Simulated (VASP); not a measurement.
Level of theory: PBE GGA, VASP's PBE PAW potentials (set 64) (plane waves; VASP 6.6.1). For the first row: Settings: 520 eV cut-off, 13×13×10 Γ-centred mesh, first-order Methfessel-Paxton smearing of 0.10 eV, potentials Cu Au.

```json
[
 {"system": "CuAu (L1_0)", "energy (eV/atom)": "-3.5314"},
 {"system": "Cu (fcc)", "energy (eV/atom)": "-3.7261"},
 {"system": "Au (fcc)", "energy (eV/atom)": "-3.2193"}
]
```

The references are the elements' solids at the same level; no temperature or zero-point terms are added.  Spin-orbit coupling is left out of all three rows, so much of its effect on gold cancels in the difference.

Q: What is the formation energy per atom of CuAu?

A: The references average (1×(-3.7261) + 1×(-3.2193))/2 = -3.4727 eV, so the formation energy is -3.5314 − (-3.4727) = -0.059 eV/atom. Measured: -0.093 eV/atom at 320 K (as given by Niraj K. Nepal et al., Physical Review B (2019), arXiv:1905.09348).
